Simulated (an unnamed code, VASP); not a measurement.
# CsPbCl3 in two plane-wave programs

Wanted: the spread between two codes on one cell, functional and k mesh. The cell is taken from a series of VASP runs on this material, whose earlier steps may have relaxed, scaled or displaced it; both programs get it as it stands.

Main program and level: unnamed code; plane waves, with VASP 6.6.1 beside it; single point at LDA, electric field gradients at LDA and dielectric response at LDA.

### 1. Set-up

Symmetry: Pm-3m, No. 221, cubic system. The conventional cell has a = 5.529 Å, b = 5.529 Å, c = 5.529 Å, α = 90.00°, β = 90.00°, γ = 90.00°. Nearest to Pb lie 6 Cl at 2.76 Å. Nearest to Cs lie 12 Cl at 3.91 Å. Nearest to Cl lie 2 Pb at 2.76 Å and 4 Cs at 3.91 Å. Farther neighbours and most contacts between anions are not listed.

### 2. The unnamed code: single point, LDA

The unnamed code runs on its default PAW (the set named soft_2) files.

With cell and atoms fixed, the geometry can't cause a difference; cores, projectors, grids and the points listed under the comparison can.

The input, input.yaml:

```yaml
crystal:
  lattice:
    - [5.5292101966, 0.0, 0.0]
    - [0.0, 5.5292101966, 0.0]
    - [0.0, 0.0, 5.5292101966]
  atoms:
    - { symbol: Pb, position: [0.5, 0.5, 0.5] }
    - { symbol: Cs, position: [0.0, 0.0, 0.0] }
    - { symbol: Cl, position: [0.5, 0.0, 0.5] }
    - { symbol: Cl, position: [0.0, 0.5, 0.5] }
    - { symbol: Cl, position: [0.5, 0.5, 0.0] }
hamiltonian:
  xc: lda
  pseudopotentials: { kind: paw }
kpoints:
  mp_grid: { grid: [4, 4, 4] }
scf:
  occupations: { method: fermi_dirac, width: 0.05 }
  n_extra_bands: 5
output:
  forces: true
  stress: true
  eigenvalues: true
```

Launch:

```console
$ dft run input.yaml --threads 2 --pin off --max-ram 4608MiB --backend cpu --events-out ev --progress --plain --runs-dir out
```

Numbers of over 12 decimals in the logs are rounded to 6 here.

The program printed:

```text
scf.n_extra_bands = 5 over 22 filled bands (N_el = 44.0): the run solves 27 bands
Engine: dft, aarch64-unknown-linux-gnu
Pseudopotentials: kind: paw
Pseudopotential: Pb, paw, valence charge 14, recommended cutoff 420 eV (normal), Pb.paw
Pseudopotential: Cs, paw, valence charge 9, recommended cutoff 420 eV (normal), Cs.paw
Pseudopotential: Cl, paw, valence charge 7, recommended cutoff 420 eV (normal), Cl.paw
Functional definition: SPW92
  exchange = slater_x
  correlation = pw_c
Crystal: 5 atoms, lattice volume = 169.040 Å³
Basis set: ecut = 420 eV, 3287 PW (Γ)
Bands: 27, of which v1, the nominal top of the filled ones, is band 22 counted from 1 (21 counted from 0)
Symmetry: 48 space group operations
Space group: Pm-3m (ITA 221), of the structure as read, at distance tolerance 5.5e-5 Å
k-points: 10 of 64
Non-local potential: Pb, projectors of the file, l = 0: 2, l = 1: 2, l = 2: 2, l = 3: 2
Non-local potential: Cs, projectors of the file, l = 0: 3, l = 1: 2, l = 2: 2, l = 3: 2
Non-local potential: Cl, projectors of the file, l = 0: 2, l = 1: 2, l = 2: 2
PAW form: soft (Blöchl's): semilocal exchange-correlation on the pseudo side does not see the compensation charge
PAW frozen core: Pb, regenerated for the run's functional, and the local potential with it (the file was generated under x = pbe(κ = 0.804, μ = 0.219515), c = pbe(β = 0.066725))
PAW frozen core: Cs, regenerated for the run's functional, and the local potential with it (the file was generated under x = pbe(κ = 0.804, μ = 0.219515), c = pbe(β = 0.066725))
PAW frozen core: Cl, regenerated for the run's functional, and the local potential with it (the file was generated under x = pbe(κ = 0.804, μ = 0.219515), c = pbe(β = 0.066725))
PAW one-centre angular grid: Pb, 590 points (default); XC on 64 Gauss nodes
PAW one-centre angular grid: Cs, 194 points (default); XC on 64 Gauss nodes
PAW one-centre angular grid: Cl, 110 points (default); XC on 64 Gauss nodes
Initial density: superposition of atomic densities (neutral atoms: chi_scale 0, normalization atom), corrected by the library's trained network
Initial wavefunctions: pseudopotential atomic-orbital guess
Functional: x = slater, c = lda
SCF iter   1: F=—  HF=-20246.759245 eV  |F-HF|=—  |Δ(HF+E_count)|=         —  Δρ=5.36e-3  dr2=5.43e-2  ethr=1.77e-3  ⟨swp⟩=7.9  Hψ=1451  notcnv=0
preconditioner: auto → Resta (q_TF=auto, 2.180 Å⁻¹)  ε∞=3.0  [insulator: Δε(μ)=1.466 eV  Ē_g=13.057 eV  σ=0.050 eV  W_gap=1.00  n_scr=26 (ndim 8)  ℏωp=18.5 eV  f_vac=0.057  D(μ)=0.00/eV (n_scr^D=0)  ε∞_Penn≈3.0]
SCF iter   2: F=—  HF=-20246.743613 eV  |F-HF|=—  |Δ(HF+E_count)|=   1.56e-2  Δρ=2.53e-3  dr2=8.54e-3  ethr=1.23e-4  ⟨swp⟩=2.3  Hψ=512  notcnv=0  defer=3
SCF iter   3: F=—  HF=-20246.741206 eV  |F-HF|=—  |Δ(HF+E_count)|=   2.41e-3  Δρ=5.70e-4  dr2=5.72e-4  ethr=1.94e-5  ⟨swp⟩=2.4  Hψ=477  notcnv=0  defer=4
SCF iter   4: F=—  HF=-20246.741126 eV  |F-HF|=—  |Δ(HF+E_count)|=   8.02e-5  Δρ=1.01e-4  dr2=2.59e-5  ethr=1.30e-6  ⟨swp⟩=2.5  Hψ=456  notcnv=0  defer=4
SCF iter   5: F=—  HF=-20246.741126 eV  |F-HF|=—  |Δ(HF+E_count)|=   4.52e-7  Δρ=3.19e-5  dr2=2.60e-6  ethr=5.89e-8  ⟨swp⟩=2.4  Hψ=490  notcnv=0  defer=4
SCF iter   6: F=-20246.741126 eV  HF=-20246.741126 eV  |F-HF|=3.22e-9  |Δ(HF+E_count)|=   7.15e-7  Δρ=4.86e-6  dr2=7.07e-8  ethr=2.27e-10  ⟨swp⟩=8.2  Hψ=1581  notcnv=0
SCF 1 converged in 6 iterations: F = -20246.741126 eV  dr2 = 7.07e-8
  greatest PAW one-centre occupation: 0.983 electrons in one spin orbital (limit 2), on the Pb atom at site 0 (counted from 0), in its partial waves of l = 2
SCF converged after 6 iterations
Free energy (F): -20246.741126 eV
Harris-Foulkes:  -20246.741126 eV  (|F-HF|=3.22e-9)
Internal energy: -20246.741126 eV  (E = F + TS)
E sigma→0 (E₀):  -20246.741126 eV
Entropy (-TS):   -0.000000 eV (-0.000 meV/atom)
Fermi energy:    5.153270 eV
--- Per-component energies (eV) ---
  E_band       = -230.265623
  E_kinetic    = 913.642101
  E_local      = -2627.448363  (includes V_loc(G=0)·N_el)
  E_nonlocal   = 477.624590
  E_hartree    = 990.029145
  E_xc         = -710.740776
  E_vxc        = -625.602110  (∫ρ·V_xc dr)
  E_paw        = -16877.787393  (= ΣΔE_a)
  E_vpaw       = -348.546493  (= ΣTr[D̂ρ^β])
  E_aug_tail   = 0.000343  (compensation charges beyond the density's cutoff)
  E_ewald      = -2412.825091
  E_core_change = 0.764318  (= ΣΔE_core)
  E_smearing   = -0.000000  (= −TS)
  E_closure    = -0.000000  (closes the sum)
  Σ components = -20246.741126   (vs F -20246.741126, Δ=0.00e0)
--- Forces (eV/Å), atoms counted from 1 ---
  atom   1  Pb     0.00000000    -0.00000000    -0.00000000
  atom   2  Cs     0.00000000     0.00000000     0.00000000
  atom   3  Cl    -0.00000000    -0.00000000    -0.00000000
  atom   4  Cl     0.00000000     0.00000000    -0.00000000
  atom   5  Cl    -0.00000000     0.00000000     0.00000000
  max |Σ_I F_I| component: 5.52e-29 eV/Å
--- Stress (GPa, compression-positive) ---
       -0.018446      -0.000000       0.000000
       -0.000000      -0.018446       0.000000
        0.000000       0.000000      -0.018446
  P = ⅓ Tr σ = -0.0184 GPa (-0.184 kbar)
--- Band table (eV; the first three rows and the last of 10) ---
  k-point 0: bands = [... 18 lower, 1.4892, 1.6241, 1.6241, 1.6241, 7.1803, 8.1463, 8.1463, 9.1297, ... 1 higher]
  k-point 1: bands = [... 18 lower, 1.4341, 1.5582, 1.5582, 1.7355, 7.7638, 8.5842, 8.5967, 9.0004, ... 1 higher]
  k-point 2: bands = [... 18 lower, 1.3863, 1.4859, 1.4859, 2.5850, 7.1911, 8.6129, 9.1655, 9.5107, ... 1 higher]
  k-point 9: bands = [... 18 lower, 1.9705, 1.9705, 1.9705, 4.4090, 5.9528, 5.9528, 5.9528, 8.9748, ... 1 higher]
```

Wall time 1.4 s (2 threads of Arm Neoverse V2, shared host); peak memory 0.41 GiB.

The column dr2 measures how far the density is from self-consistency, as an energy; F and HF (Harris–Foulkes) agree once it is small.

The run ends at a pressure of -0.02 GPa.

### 3. VASP: single point, LDA

The same cell, functional (in two slightly different forms), mesh and smearing now go to VASP, with its own data sets and cutoff.

Lines of VASP's logs that name or quote its potential files are left out.

The input, INCAR:

```
SYSTEM = CsPbCl3
PREC = Accurate
ENCUT = 400
EDIFF = 1E-06
NELM = 100
ISMEAR = -1
SIGMA = 0.05
LREAL = .FALSE.
ALGO = Normal
GGA = CA
NBANDS = 28
LORBIT = 11
LWAVE = .FALSE.
LCHARG = .TRUE.
ISIF = 2
LELF = .TRUE.
LVHAR = .TRUE.
```

The input, POSCAR:

```
CsPbCl3
1.0
    5.5292101966      0.0000000000      0.0000000000
    0.0000000000      5.5292101966      0.0000000000
    0.0000000000      0.0000000000      5.5292101966
Pb Cs Cl
1 1 3
Direct
    0.5000000000      0.5000000000      0.5000000000
    0.0000000000      0.0000000000      0.0000000000
    0.5000000000      0.0000000000      0.5000000000
    0.0000000000      0.5000000000      0.5000000000
    0.5000000000      0.5000000000      0.0000000000
```

The input, KPOINTS:

```
Automatic mesh
0
Gamma
4 4 4
0 0 0
```

The projector-augmented-wave data sets are Pb_d, Cs_sv and Cl (LDA family, release 64).

Launch:

```console
$ mpirun -np 2 vasp_std
```

The program printed:

```text
[banner, memory and clock lines left out]
running    2 mpi-ranks, on    1 nodes
 distrk:  each k-point on    2 cores,    1 groups
 distr:  one band on    1 cores,    2 groups

 POSCAR found type information on POSCAR PbCsCl
 POSCAR found :  3 types and       5 ions
 LDA part: xc-table for (Slater(with rela. corr.)+CA(PZ))
 , standard interpolation
 POSCAR, INCAR and KPOINTS ok, starting setup
 FFT: planning ... GRIDC
 FFT: planning ... GRID_SOFT
 FFT: planning ... GRID
 WAVECAR not read
 entering main loop
       N       E                     dE             d eps       ncg     rms          rms(c)
DAV:   1     0.371387555141E+03    0.37139E+03   -0.17205E+04   560   0.119E+03
DAV:   2     0.198605656266E+02   -0.35153E+03   -0.34023E+03   684   0.309E+02
DAV:   3    -0.186935244771E+02   -0.38554E+02   -0.38316E+02   684   0.111E+02
DAV:   4    -0.201254499977E+02   -0.14319E+01   -0.14259E+01   768   0.280E+01
DAV:   5    -0.201571305149E+02   -0.31681E-01   -0.31663E-01   728   0.340E+00    0.564E+00
DAV:   6    -0.194589187545E+02    0.69821E+00   -0.13793E+00   760   0.122E+01    0.363E+00
DAV:   7    -0.194066288488E+02    0.52290E-01   -0.45494E-01   812   0.407E+00    0.169E+00
DAV:   8    -0.194026363740E+02    0.39925E-02   -0.61676E-02   820   0.196E+00    0.234E-01
DAV:   9    -0.194005410488E+02    0.20953E-02   -0.11439E-02   820   0.885E-01    0.105E-01
DAV:  10    -0.194005735696E+02   -0.32521E-04   -0.10622E-03   732   0.224E-01    0.279E-02
DAV:  11    -0.194005765460E+02   -0.29764E-05   -0.76150E-05   712   0.580E-02    0.836E-03
DAV:  12    -0.194005755471E+02    0.99890E-06   -0.14872E-05   776   0.453E-02    0.522E-03
DAV:  13    -0.194005754509E+02    0.96175E-07   -0.18099E-06   444   0.958E-03
   1 F= -.19400575E+02 E0= -.19400575E+02  d E =-.230672E-07
```

Parts of OUTCAR (step 3):

```text
ion  position               nearest neighbor table
   1  0.500  0.500  0.500-   3 2.76   4 2.76   5 2.76   5 2.76   3 2.76   4 2.76
   2  0.000  0.000  0.000-
   3  0.500  0.000  0.500-   1 2.76   1 2.76
   4  0.000  0.500  0.500-   1 2.76   1 2.76
   5  0.500  0.500  0.000-   1 2.76   1 2.76

  LATTYP: Found a simple cubic cell.
 ALAT       =     5.5292101966

 Subroutine GETGRP returns: Found 48 space group operations
 (whereof 48 operations were pure point group operations)

The static configuration has the point symmetry O_h .

 Found     10 irreducible k-points:

   k-points           NKPTS =     10   k-points in BZ     NKDIM =     10   number of bands    NBANDS=     28

   dimension x,y,z NGX =    36 NGY =   36 NGZ =   36
   dimension x,y,z NGXF=    72 NGYF=   72 NGZF=   72

   ENCUT  =  400.0 eV  29.40 Ry    5.42 a.u.   9.02  9.02  9.02*2*pi/ulx,y,z

   NELECT =      44.0000    total number of electrons

 k-points in reciprocal lattice and weights: Automatic mesh
   0.00000000  0.00000000  0.00000000       0.016
   0.25000000  0.00000000  0.00000000       0.094
   0.50000000  0.00000000  0.00000000       0.047
   0.25000000  0.25000000  0.00000000       0.188
   0.50000000  0.25000000  0.00000000       0.188
   0.50000000  0.50000000  0.00000000       0.047
   0.25000000  0.25000000  0.25000000       0.125
   0.50000000  0.25000000  0.25000000       0.188
   0.50000000  0.50000000  0.25000000       0.094
   0.50000000  0.50000000  0.50000000       0.016

 average (electrostatic) potential at core
       1 -95.0802       2 -47.9426       3 -97.2588       4 -97.2588       5 -97.2588

 E-fermi :   2.8530

 k-point     1 :       0.0000    0.0000    0.0000
  band No.  band energies     occupation
    ...
     18      -0.8415      2.00000
     19      -0.8415      2.00000
     20      -0.7066      2.00000
     21      -0.7066      2.00000
     22      -0.7066      2.00000
     23       4.8595      0.00000
     24       5.8116      0.00000
     25       5.8116      0.00000
     26       6.8029      0.00000
     27       6.8029      0.00000
    ...

 k-point     2 :       0.2500    0.0000    0.0000
  band No.  band energies     occupation
    ...
     18      -0.8972      2.00000
     19      -0.8972      2.00000
     20      -0.7730      2.00000
     21      -0.7730      2.00000
     22      -0.5878      2.00000
     23       5.4421      0.00000
     24       6.2555      0.00000
     25       6.2629      0.00000
     26       6.6932      0.00000
     27       7.0220      0.00000
    ...

 k-point     3 :       0.5000    0.0000    0.0000
  band No.  band energies     occupation
    ...
     18      -0.9451      2.00000
     19      -0.9451      2.00000
     20      -0.8464      2.00000
     21      -0.8464      2.00000
     22       0.2765      2.00000
     23       4.8820      0.00000
     24       6.2889      0.00000
     25       6.8278      0.00000
     26       7.1932      0.00000
     27       7.1949      0.00000
    ...

  Total       -0.0112600     -0.0112600     -0.0112600     -0.0000000      0.0000000     -0.0000000
  in kB       -0.1067236     -0.1067236     -0.1067236     -0.0000000      0.0000000     -0.0000000
  external PRESSURE =      -0.1067236 kB  Pullay stress =       0.0000000 kB

  energy-cutoff  :      400.00
  volume of cell :      169.04
      direct lattice vectors                 reciprocal lattice vectors
     5.529210197  0.000000000  0.000000000     0.180857657  0.000000000  0.000000000
     0.000000000  5.529210197  0.000000000     0.000000000  0.180857657  0.000000000
     0.000000000  0.000000000  5.529210197     0.000000000  0.000000000  0.180857657

 POSITION                                       TOTAL-FORCE (eV/Angst)
 -----------------------------------------------------------------------------------
      2.76461      2.76461      2.76461         0.000000      0.000000      0.000000
      0.00000      0.00000      0.00000         0.000000      0.000000      0.000000
      2.76461      0.00000      2.76461         0.000000      0.000000      0.000000
      0.00000      2.76461      2.76461         0.000000      0.000000      0.000000
      2.76461      2.76461      0.00000         0.000000      0.000000      0.000000
 -----------------------------------------------------------------------------------
    total drift:                                0.000000      0.000000      0.000000

  FREE ENERGIE OF THE ION-ELECTRON SYSTEM (eV)
  ---------------------------------------------------
  free  energy   TOTEN  =       -19.4005754509 eV

  energy  without entropy=      -19.4005754278  energy(sigma->0) =      -19.40057544

 total charge
# of ion       s       p       d       tot
------------------------------------------
    1        1.517   0.482   9.863  11.862
    2        1.834   4.686   0.015   6.534
    3        1.598   3.500   0.000   5.098
    4        1.598   3.500   0.000   5.098
    5        1.598   3.500   0.000   5.098
--------------------------------------------------
tot          8.144  15.668   9.877  33.688

[... 3 further parts left out ...]
```

The run ends at a pressure of -0.01 GPa.

### 4. Differences

Known differences besides the potentials themselves: the two LDA forms differ slightly; the cutoff is 420 eV in the unnamed code and 400 eV in VASP; VASP's log shows a relativistic correction to its local exchange, the unnamed code's none. Total energies have different zeros and are not compared.

Both answers:

| quantity | unnamed code | VASP | difference |
| --- | --- | --- | --- |
| pressure (GPa) | -0.02 | -0.01 | -0.01 |
| gap on the k mesh (eV) | 1.544 | 1.515 | +0.029 |

A gap on the mesh is an upper bound, since the band edges may lie between its points; neither run holds spin-orbit coupling, which can move the band edges of a compound of Pb. The unnamed code's pressure holds a Pulay correction of 0.01 GPa; VASP's holds none.

### 5. VASP: electric field gradients, LDA

Field gradients test the density near the nuclei, where the PAW reconstruction matters most.

The input, INCAR:

```
SYSTEM = CsPbCl3
PREC = Accurate
ENCUT = 400
EDIFF = 1E-07
NELM = 100
ISMEAR = -1
SIGMA = 0.05
LREAL = .FALSE.
ALGO = Normal
GGA = CA
NBANDS = 28
LORBIT = 11
LWAVE = .FALSE.
LCHARG = .FALSE.
KPAR = 2
LEFG = .TRUE.
LASPH = .TRUE.
```

POSCAR is that of step 3.

KPOINTS is that of step 3.

Launch:

```console
$ mpirun -np 2 vasp_std
```

The program printed:

```text
[banner, memory and clock lines left out]
running    2 mpi-ranks, on    1 nodes
[...]
LDA part: xc-table for (Slater(with rela. corr.)+CA(PZ))
 , standard interpolation
 POSCAR, INCAR and KPOINTS ok, starting setup
[...]
entering main loop
       N       E                     dE             d eps       ncg     rms          rms(c)
[... 1 cycle as in an earlier step ...]
DAV:   2     0.198605656267E+02   -0.35153E+03   -0.34023E+03   684   0.309E+02
DAV:   3    -0.186935244768E+02   -0.38554E+02   -0.38316E+02   684   0.111E+02
DAV:   4    -0.201254499975E+02   -0.14319E+01   -0.14259E+01   768   0.280E+01
DAV:   5    -0.201571305147E+02   -0.31681E-01   -0.31663E-01   728   0.340E+00    0.564E+00
[...]
DAV:  12    -0.194005746632E+02    0.99978E-06   -0.14868E-05   776   0.453E-02    0.522E-03
DAV:  13    -0.194005745936E+02    0.69605E-07   -0.20739E-06   724   0.958E-03    0.148E-03
DAV:  14    -0.194005745335E+02    0.60054E-07   -0.30445E-07   568   0.475E-03
ion   1
[...]
0.0000000     0.0000000    -0.0000000    30.7512381    -0.0000000   -53.2627067
     0.0000382     0.0000000    -0.0000000    30.7511271    -0.0000000   -53.2625145
     0.0000526     0.0000000    -0.0000000    30.7510600    -0.0000000   -53.2623983
     0.0000724     0.0000000    -0.0000000    30.7509486    -0.0000000   -53.2622054
     0.0000997     0.0000000    -0.0000000    30.7507652    -0.0000000   -53.2618877

ion   5
     0.0000000     0.0000000     0.0000000    -3.2440344     0.0000000     0.0000000
     0.0000382     0.0000000     0.0000000    -3.2440344     0.0000000     0.0000000
     0.0000526     0.0000000     0.0000000    -3.2440344     0.0000000     0.0000000
     0.0000724     0.0000000     0.0000000    -3.2440344     0.0000000     0.0000000
     0.0000997     0.0000000     0.0000000    -3.2440343     0.0000000     0.0000000

     0.0000000     0.0000000     0.0000000   -61.5024762     0.0000000     0.0000000
     0.0000382     0.0000000     0.0000000   -61.5022542     0.0000000     0.0000000
     0.0000526     0.0000000     0.0000000   -61.5021200     0.0000000     0.0000000
     0.0000724     0.0000000     0.0000000   -61.5018973     0.0000000     0.0000000
     0.0000997     0.0000000     0.0000000   -61.5015305     0.0000000     0.0000000

   1 F= -.19400575E+02 E0= -.19400575E+02  d E =-.230909E-07
```

From OUTCAR (step 5):

```text
  Total       -0.0123141     -0.0123141     -0.0123141      0.0000000     -0.0000000      0.0000000
  in kB       -0.1167147     -0.1167147     -0.1167147      0.0000000     -0.0000000      0.0000000
  external PRESSURE =      -0.1167147 kB  Pullay stress =       0.0000000 kB

  FREE ENERGIE OF THE ION-ELECTRON SYSTEM (eV)
  ---------------------------------------------------
  free  energy   TOTEN  =       -19.4005745335 eV

  energy  without entropy=      -19.4005745104  energy(sigma->0) =      -19.40057452

[... 3 parts as in an earlier step ...]

[... 1 further part left out ...]
[key lines of the parts left out:]
E-fermi :   2.8529
```

The run ends at a pressure of -0.01 GPa.

### 6. The unnamed code: electric field gradients, LDA

The same cell, functional (in two slightly different forms), mesh and smearing now go to the unnamed code, which takes its cutoff from its data sets.

The cell is taken from a series of VASP runs on this material, whose earlier steps may have relaxed, scaled or displaced it; both programs get it as it stands.

Changes to input.yaml since step 2:

```diff
@@ -23 +23,2 @@
   eigenvalues: true
+  efg: {}
```

Launch:

```console
$ dft run input.yaml --threads 2 --pin off --max-ram 4608MiB --backend cpu --events-out ev --progress --plain --runs-dir out
```

The program printed:

```text
[...]
Cs, Pb: output.efg is read without spin–orbit coupling, which moves field gradients at and beside such atoms by some per cent and up to a factor of two; PAW files take it under magnetization.noncollinear and magnetization.spin_orbit
[...]
Crystal: 5 atoms, lattice volume = 169.040 Å³
Basis set: ecut = 420 eV, 3287 PW (Γ)
[...]
k-point 0: bands = [... 18 lower, 1.4892, 1.6241, 1.6241, 1.6241, 7.1803, 8.1463, 8.1463, 9.1297, ... 1 higher]
  k-point 1: bands = [... 18 lower, 1.4341, 1.5582, 1.5582, 1.7355, 7.7638, 8.5842, 8.5967, 9.0004, ... 1 higher]
  k-point 2: bands = [... 18 lower, 1.3863, 1.4859, 1.4859, 2.5850, 7.1911, 8.6129, 9.1655, 9.5107, ... 1 higher]
  k-point 9: bands = [... 18 lower, 1.9705, 1.9705, 1.9705, 4.4090, 5.9528, 5.9528, 5.9528, 8.9748, ... 1 higher]
[key lines of the parts left out:]
SCF converged after 6 iterations
Free energy (F): -20246.741126 eV
Fermi energy:    5.153270 eV
P = ⅓ Tr σ = -0.0184 GPa (-0.184 kbar)
```

Run time: 2.4 s. Hardware: 2 threads; peak memory 0.5 GiB.

The run ends at a pressure of -0.02 GPa.

(Continued in part 2 of 2.)

[Lines on the potential files, build, host, timing and source positions are cut from VASP's logs without a mark.]

[Logs are printed without paths, hosts, clocks, repeated set-up lines and the standing remarks that a program may print on its own settings, such as how far it seeks lower states.]

[Hosts, paths, dates, database ids (printed as entryN), source tags and the programs' standing remarks are cut or masked in the printed files.]
